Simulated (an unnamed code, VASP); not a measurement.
# HfS2: VASP beside the unnamed code, part 2 of 2

Wanted: the spread between two codes on one cell, functional and k mesh.  The cell comes out of the VASP series on this material, whose earlier steps may have relaxed, scaled or displaced it; both programs get it as it stands.

VASP 6.6.1 and the unnamed code.

So far: Starting point; the unnamed code: band structure, HSE06.

### 3. VASP: band structure, HSE06

Level of this step: HSE06; plane waves and PAW (Hf_pv, S) (VASP).

The same cell, functional, mesh and smearing now go to VASP, with its own data sets and cutoff.

Lines of VASP's logs that name or quote its potential files are left out.

File INCAR:

```
SYSTEM = HfS2
PREC = Accurate
ENCUT = 400
EDIFF = 1E-06
NELM = 100
ISMEAR = 0
SIGMA = 0.02
LREAL = .FALSE.
ALGO = Normal
LHFCALC = .TRUE.
AEXX = 0.25
GGA = PE
HFSCREEN = 0.2
LASPH = .TRUE.
NBANDS = 17
PRECFOCK = Fast
LORBIT = 11
LWAVE = .FALSE.
LCHARG = .FALSE.
KPAR = 4
ISIF = 2
```

File POSCAR:

```
HfS2
1.0
    3.6396640000      0.0000000000      0.0000000000
   -1.8198320000      3.1520420000      0.0000000000
    0.0000000000      0.0000000000      6.0555620000
Hf S
1 2
Direct
    0.0000000000      0.0000000000      0.0000000000
    0.6666670000      0.3333330000      0.7618284402
    0.3333330000      0.6666670000      0.2381715598
```

File KPOINTS:

```
Automatic mesh
0
Gamma
4 4 4
0 0 0
```

File KPOINTS_OPT:

```
Line mode
8
Line-mode
Reciprocal
  0.00000000   0.00000000   0.00000000 GAMMA
  0.50000000   0.00000000   0.00000000 M

  0.50000000   0.00000000   0.00000000 M
  0.33333333   0.33333333   0.00000000 K

  0.33333333   0.33333333   0.00000000 K
  0.00000000   0.00000000   0.00000000 GAMMA

  0.00000000   0.00000000   0.00000000 GAMMA
  0.00000000   0.00000000   0.50000000 A

  0.00000000   0.00000000   0.50000000 A
  0.50000000   0.00000000   0.50000000 L

  0.50000000   0.00000000   0.50000000 L
  0.33333333   0.33333333   0.50000000 H

  0.33333333   0.33333333   0.50000000 H
  0.00000000   0.00000000   0.50000000 A

  0.50000000   0.00000000   0.50000000 L
  0.50000000   0.00000000   0.00000000 M

  0.33333333   0.33333333   0.00000000 K
  0.33333333   0.33333333   0.50000000 H
```

Potentials, in the order of the species: Hf_pv and S (PBE family, release 64).

Run with:

```bash
$ mpirun -np 4 vasp_std
```

Numbers of over 12 decimals in the logs are rounded to 6 here.

The program printed:

```text
[banner, memory and clock lines left out]
running    4 mpi-ranks, on    1 nodes
 distrk:  each k-point on    1 cores,    4 groups
 distr:  one band on    1 cores,    1 groups

 POSCAR found type information on POSCAR HfS
 POSCAR found :  2 types and       3 ions
 LDA part: xc-table for (Slater+PW92), standard interpolation
 found WAVECAR, reading the header
 POSCAR, INCAR and KPOINTS ok, starting setup
 FFT: planning ... GRIDC
 FFT: planning ... GRID_SOFT
 FFT: planning ... GRID
 reading WAVECAR
 the WAVECAR file was read successfully
 initial charge from wavefunction
 entering main loop
       N       E                     dE             d eps       ncg     rms          rms(c)
DAV:   1    -0.269753786779E+02   -0.26975E+02   -0.61107E-01   482   0.436E+00    0.220E+00
DAV:   2    -0.269674149593E+02    0.79637E-02   -0.37316E-02   467   0.127E+00    0.171E+00
DAV:   3    -0.269656207258E+02    0.17942E-02   -0.15524E-02   481   0.703E-01    0.167E+00
DAV:   4    -0.269655441791E+02    0.76547E-04   -0.14667E-03   574   0.252E-01    0.113E+00
DAV:   5    -0.269653387340E+02    0.20545E-03   -0.42441E-04   564   0.106E-01    0.654E-01
DAV:   6    -0.269653276975E+02    0.11037E-04   -0.16047E-04   570   0.638E-02    0.360E-01
DAV:   7    -0.269653217665E+02    0.59310E-05   -0.12402E-05   566   0.234E-02    0.215E-01
DAV:   8    -0.269653201120E+02    0.16545E-05   -0.46860E-06   554   0.136E-02    0.135E-01
DAV:   9    -0.269653202045E+02   -0.92513E-07   -0.89598E-07   396   0.653E-03
   1 F= -.26965320E+02 E0= -.26965320E+02  d E =-.251666E-41
 Start KPOINTS_OPT (optional k-point list driver)
k-point batch [1-13\72]
       N       E                     dE             ncg
DAV:   1    -0.147295659361E+04   -0.76391E+04      466
DAV:   2    -0.285502266364E+04   -0.13821E+04      569
DAV:   3    -0.297057924987E+04   -0.11556E+03      569
DAV:   4    -0.297335122606E+04   -0.27720E+01      568
DAV:   5    -0.297339813159E+04   -0.46906E-01      585
DAV:   6    -0.297339934747E+04   -0.12159E-02      568
DAV:   7    -0.297339938424E+04   -0.36769E-04      560
DAV:   8    -0.297339938564E+04   -0.14087E-05      489
DAV:   9    -0.297339938575E+04   -0.10147E-06      457
[...]
k-point batch [66-72\72]
       N       E                     dE             ncg
DAV:   1     0.325882565998E+04   -0.60220E+04      246
DAV:   2     0.253663423566E+04   -0.72219E+03      302
DAV:   3     0.248561492706E+04   -0.51019E+02      338
DAV:   4     0.248465800191E+04   -0.95693E+00      305
DAV:   5     0.248464352612E+04   -0.14476E-01      313
DAV:   6     0.248464317558E+04   -0.35054E-03      303
DAV:   7     0.248464316531E+04   -0.10270E-04      303
DAV:   8     0.248464316496E+04   -0.34716E-06      246
```

From OUTCAR (step 3):

```text
ion  position               nearest neighbor table
   1  0.000  0.000  0.000-   2 2.55   3 2.55   2 2.55   3 2.55   2 2.55   3 2.55
   2  0.667  0.333  0.762-   1 2.55   1 2.55   1 2.55
   3  0.333  0.667  0.238-   1 2.55   1 2.55   1 2.55

  LATTYP: Found a hexagonal cell.
 ALAT       =     3.6396640000
 C/A-ratio  =     1.6637695128

 Subroutine GETGRP returns: Found 12 space group operations
 (whereof 12 operations were pure point group operations)

The static configuration has the point symmetry D_3d.

 Found     13 irreducible k-points:

   k-points           NKPTS =     13   k-points in BZ     NKDIM =     64   number of bands    NBANDS=     17

   dimension x,y,z NGX =    24 NGY =   24 NGZ =   40
   dimension x,y,z NGXF=    48 NGYF=   48 NGZF=   80

   ENCUT  =  400.0 eV  29.40 Ry    5.42 a.u.   5.94  5.94  9.88*2*pi/ulx,y,z

   NELECT =      22.0000    total number of electrons

 k-points in reciprocal lattice and weights: Automatic mesh
   0.00000000  0.00000000  0.00000000       0.016
   0.25000000 -0.00000000  0.00000000       0.094
   0.50000000 -0.00000000  0.00000000       0.047
   0.25000000  0.25000000  0.00000000       0.094
   0.00000000  0.00000000  0.25000000       0.031
   0.25000000 -0.00000000  0.25000000       0.094
   0.00000000  0.25000000  0.25000000       0.094
   0.50000000 -0.00000000  0.25000000       0.094
   0.25000000  0.25000000  0.25000000       0.188
   0.00000000  0.00000000  0.50000000       0.016
   0.25000000 -0.00000000  0.50000000       0.094
   0.50000000 -0.00000000  0.50000000       0.047
   0.25000000  0.25000000  0.50000000       0.094

  exchange ACFDT corr.  =         0.00000000  see jH, gK, PRB 81, 115126

 average (electrostatic) potential at core
       1 -35.3903       2 -83.8655       3 -83.8655

 E-fermi :   2.4670

 k-point     1 :       0.0000    0.0000    0.0000
  band No.  band energies     occupation
    ...
      7      -0.6827      2.00000
      8      -0.6827      2.00000
      9       2.2623      2.00000
     10       2.2796      2.00000
     11       2.2796      2.00000
     12       5.2679      0.00000
     13       5.2680      0.00000
     14       5.9702      0.00000
     15       8.8770      0.00000
     16       8.8770      0.00000
    ...

 k-point     2 :       0.2500   -0.0000    0.0000
  band No.  band energies     occupation
    ...
      7      -1.2096      2.00000
      8      -0.4912      2.00000
      9      -0.4004      2.00000
     10       1.2678      2.00000
     11       1.8900      2.00000
     12       4.8719      0.00000
     13       6.6028      0.00000
     14       6.8720      0.00000
     15       8.7941      0.00000
     16       9.0461      0.00000
    ...

 k-point     3 :       0.5000   -0.0000    0.0000
  band No.  band energies     occupation
    ...
      7      -0.8796      2.00000
      8      -0.3652      2.00000
      9      -0.2870      2.00000
     10       0.3540      2.00000
     11       0.9297      2.00000
     12       4.4281      0.00000
     13       7.4935      0.00000
     14       7.5116      0.00000
     15       9.7487      0.00000
     16       9.8867      0.00000
    ...

  Total       -0.2834594     -0.2834595     -0.3867514      0.0000000      0.0000000     -0.0000000
  in kB       -6.5372291     -6.5372312     -8.9193806      0.0000000      0.0000000     -0.0000000
  external PRESSURE =      -7.3312803 kB  Pullay stress =       0.0000000 kB

  energy-cutoff  :      400.00
  volume of cell :       69.47
      direct lattice vectors                 reciprocal lattice vectors
     3.639664000  0.000000000  0.000000000     0.274750636  0.158627328  0.000000000
    -1.819832000  3.152042000  0.000000000     0.000000000  0.317254656  0.000000000
     0.000000000  0.000000000  6.055562000     0.000000000  0.000000000  0.165137439

 POSITION                                       TOTAL-FORCE (eV/Angst)
 -----------------------------------------------------------------------------------
      0.00000      0.00000      0.00000        -0.000000      0.000000      0.000000
      1.81983      1.05068      4.61330        -0.000000      0.000000      0.270674
     -0.00000      2.10136      1.44226         0.000000     -0.000000     -0.270674
 -----------------------------------------------------------------------------------
    total drift:                               -0.000001      0.000000      0.000001

  FREE ENERGIE OF THE ION-ELECTRON SYSTEM (eV)
  ---------------------------------------------------
  free  energy   TOTEN  =       -26.9653202045 eV

  energy  without entropy=      -26.9653202045  energy(sigma->0) =      -26.96532020

 total charge
# of ion       s       p       d       tot
------------------------------------------
    1        0.315   6.557   1.341   8.213
    2        1.334   2.454   0.000   3.788
    3        1.334   2.454   0.000   3.788
--------------------------------------------------
tot          2.982  11.465   1.341  15.788

[... 3 further parts left out ...]
```

Harder data sets than Hf_pv exist (the GW ones), and pressures, volumes and forces can shift noticeably with them.

### 4. Side by side

Known differences besides the PAW data sets themselves: exact exchange at q = 0 is treated differently, which shows on coarse meshes; VASP keeps PBE cores, the unnamed code makes them for the functional; the data sets hold 38 valence electrons in the unnamed code (default PAW (the set named soft_2) files) and 22 in VASP; the cutoff is 420 eV in the unnamed code and 400 eV in VASP; VASP takes a coarser grid for exact exchange (PRECFOCK = Fast). Total energies have different zeros and are not compared.

Both answers:

```tsv
quantity	unnamed code	VASP	difference
pressure (GPa)	0.55	-0.73	+1.29
gap over the path points (eV)	2.004	1.982	+0.022
```

Forces (eV/Å; atoms numbered as in POSCAR):

```tsv
atom	unnamed code x, y, z	VASP x, y, z
Hf1	0.000, 0.000, 0.000	0.000, 0.000, 0.000
S2	0.000, 0.000, 0.129	0.000, 0.000, 0.271
S3	0.000, 0.000, -0.129	0.000, 0.000, -0.271
```

Levels at points of the path, from each program's valence-band top (eV; 4 filled, then empty):

```tsv
k (reciprocal lattice)	unnamed code	VASP
0.000 0.000 0.000	-3.00 -0.04 -0.03 -0.03 3.00 3.00 3.71	-2.99 -0.04 -0.03 -0.03 2.96 2.96 3.66
0.429 0.000 0.000	-2.77 -2.67 -1.71 -1.38 2.18 5.14 5.28	-2.77 -2.66 -1.71 -1.37 2.16 5.08 5.23
0.405 0.190 0.000	-2.84 -2.47 -2.33 -1.77 3.25 4.83 4.97	-2.83 -2.46 -2.33 -1.76 3.22 4.79 4.92
0.190 0.190 0.000	-3.36 -2.62 -1.98 -0.78 3.29 3.92 5.36	-3.35 -2.61 -1.98 -0.78 3.26 3.90 5.31
0.048 0.048 0.000	-2.96 -0.55 -0.24 0.00 3.08 3.17 3.83	-2.95 -0.54 -0.24 0.00 3.05 3.14 3.79
0.000 0.000 0.071	-3.00 -0.13 -0.04 -0.04 2.99 2.99 3.73	-2.99 -0.13 -0.03 -0.03 2.96 2.96 3.69
0.000 0.000 0.500	-2.97 -1.74 -0.13 -0.13 2.96 2.96 3.99	-2.96 -1.74 -0.13 -0.13 2.93 2.93 3.94
0.429 0.000 0.500	-2.78 -2.40 -1.20 -1.05 2.05 5.15 5.23	-2.77 -2.40 -1.19 -1.05 2.03 5.09 5.18
0.500 0.000 0.500	-2.81 -2.50 -1.19 -1.02 2.00 5.22 5.31	-2.80 -2.50 -1.18 -1.02 1.98 5.17 5.26
0.381 0.238 0.500	-3.25 -2.48 -2.03 -1.61 3.39 4.64 4.85	-3.24 -2.47 -2.03 -1.62 3.36 4.60 4.81
```

The forces differ by 67 meV/Å r.m.s., which is 52.3 % of the r.m.s. force of 0.13 eV/Å (both taken over all components). Among the levels compared (up to four filled and three empty ones at each point), filled levels agree within 19 meV and empty ones within 59 meV.

### 5. Further runs

The difference is large enough to ask for its cause, so further runs change the set-up of one program at a time, as the table lists.

```tsv
run	r.m.s. force difference (meV/Å)
as above	67
cores kept as stored, as VASP does	64
The unnamed code's larger PAW set (cutoff 620 eV)	68
norm-conserving potentials (cutoff 789 eV)	82
```

Wall times of the further runs, in the table's order: the unnamed code 40 s, the unnamed code 1.9 min and the unnamed code 38 s, on 4 threads of Arm Neoverse V2, shared host.

### 6. Summary of results

```yaml
r_m_s_force_difference_band_structure_hse06: 67 meV/Å
difference_in_pressure_band_structure_hse06: 1.3 GPa
```

In words: The r.m.s. force difference is 67 meV/Å (band structure, HSE06), beyond the 12 meV/Å picked in this series as the mark of a large difference. Also far apart in the band structure, HSE06 pair: the difference in pressure, 1.3 GPa. For band structure, HSE06: no further run halves the r.m.s. force difference; only the unnamed code's side was varied, and the unnamed code's runs with other potentials lie closer to each other than to VASP, which for this quantity points to VASP's side; this was not tested here. How closely two codes agree says nothing of how well the functional describes the real material.

[Lines on the potential files, build, host, timing and source positions are cut from VASP's logs without a mark.]

[Logs are printed without paths, hosts, clocks, repeated set-up lines and the standing remarks that a program may print on its own settings, such as how far it seeks lower states.]

[Hosts, paths, dates, database ids (printed as entryN), source tags and the programs' standing remarks are cut or masked in the printed files.]
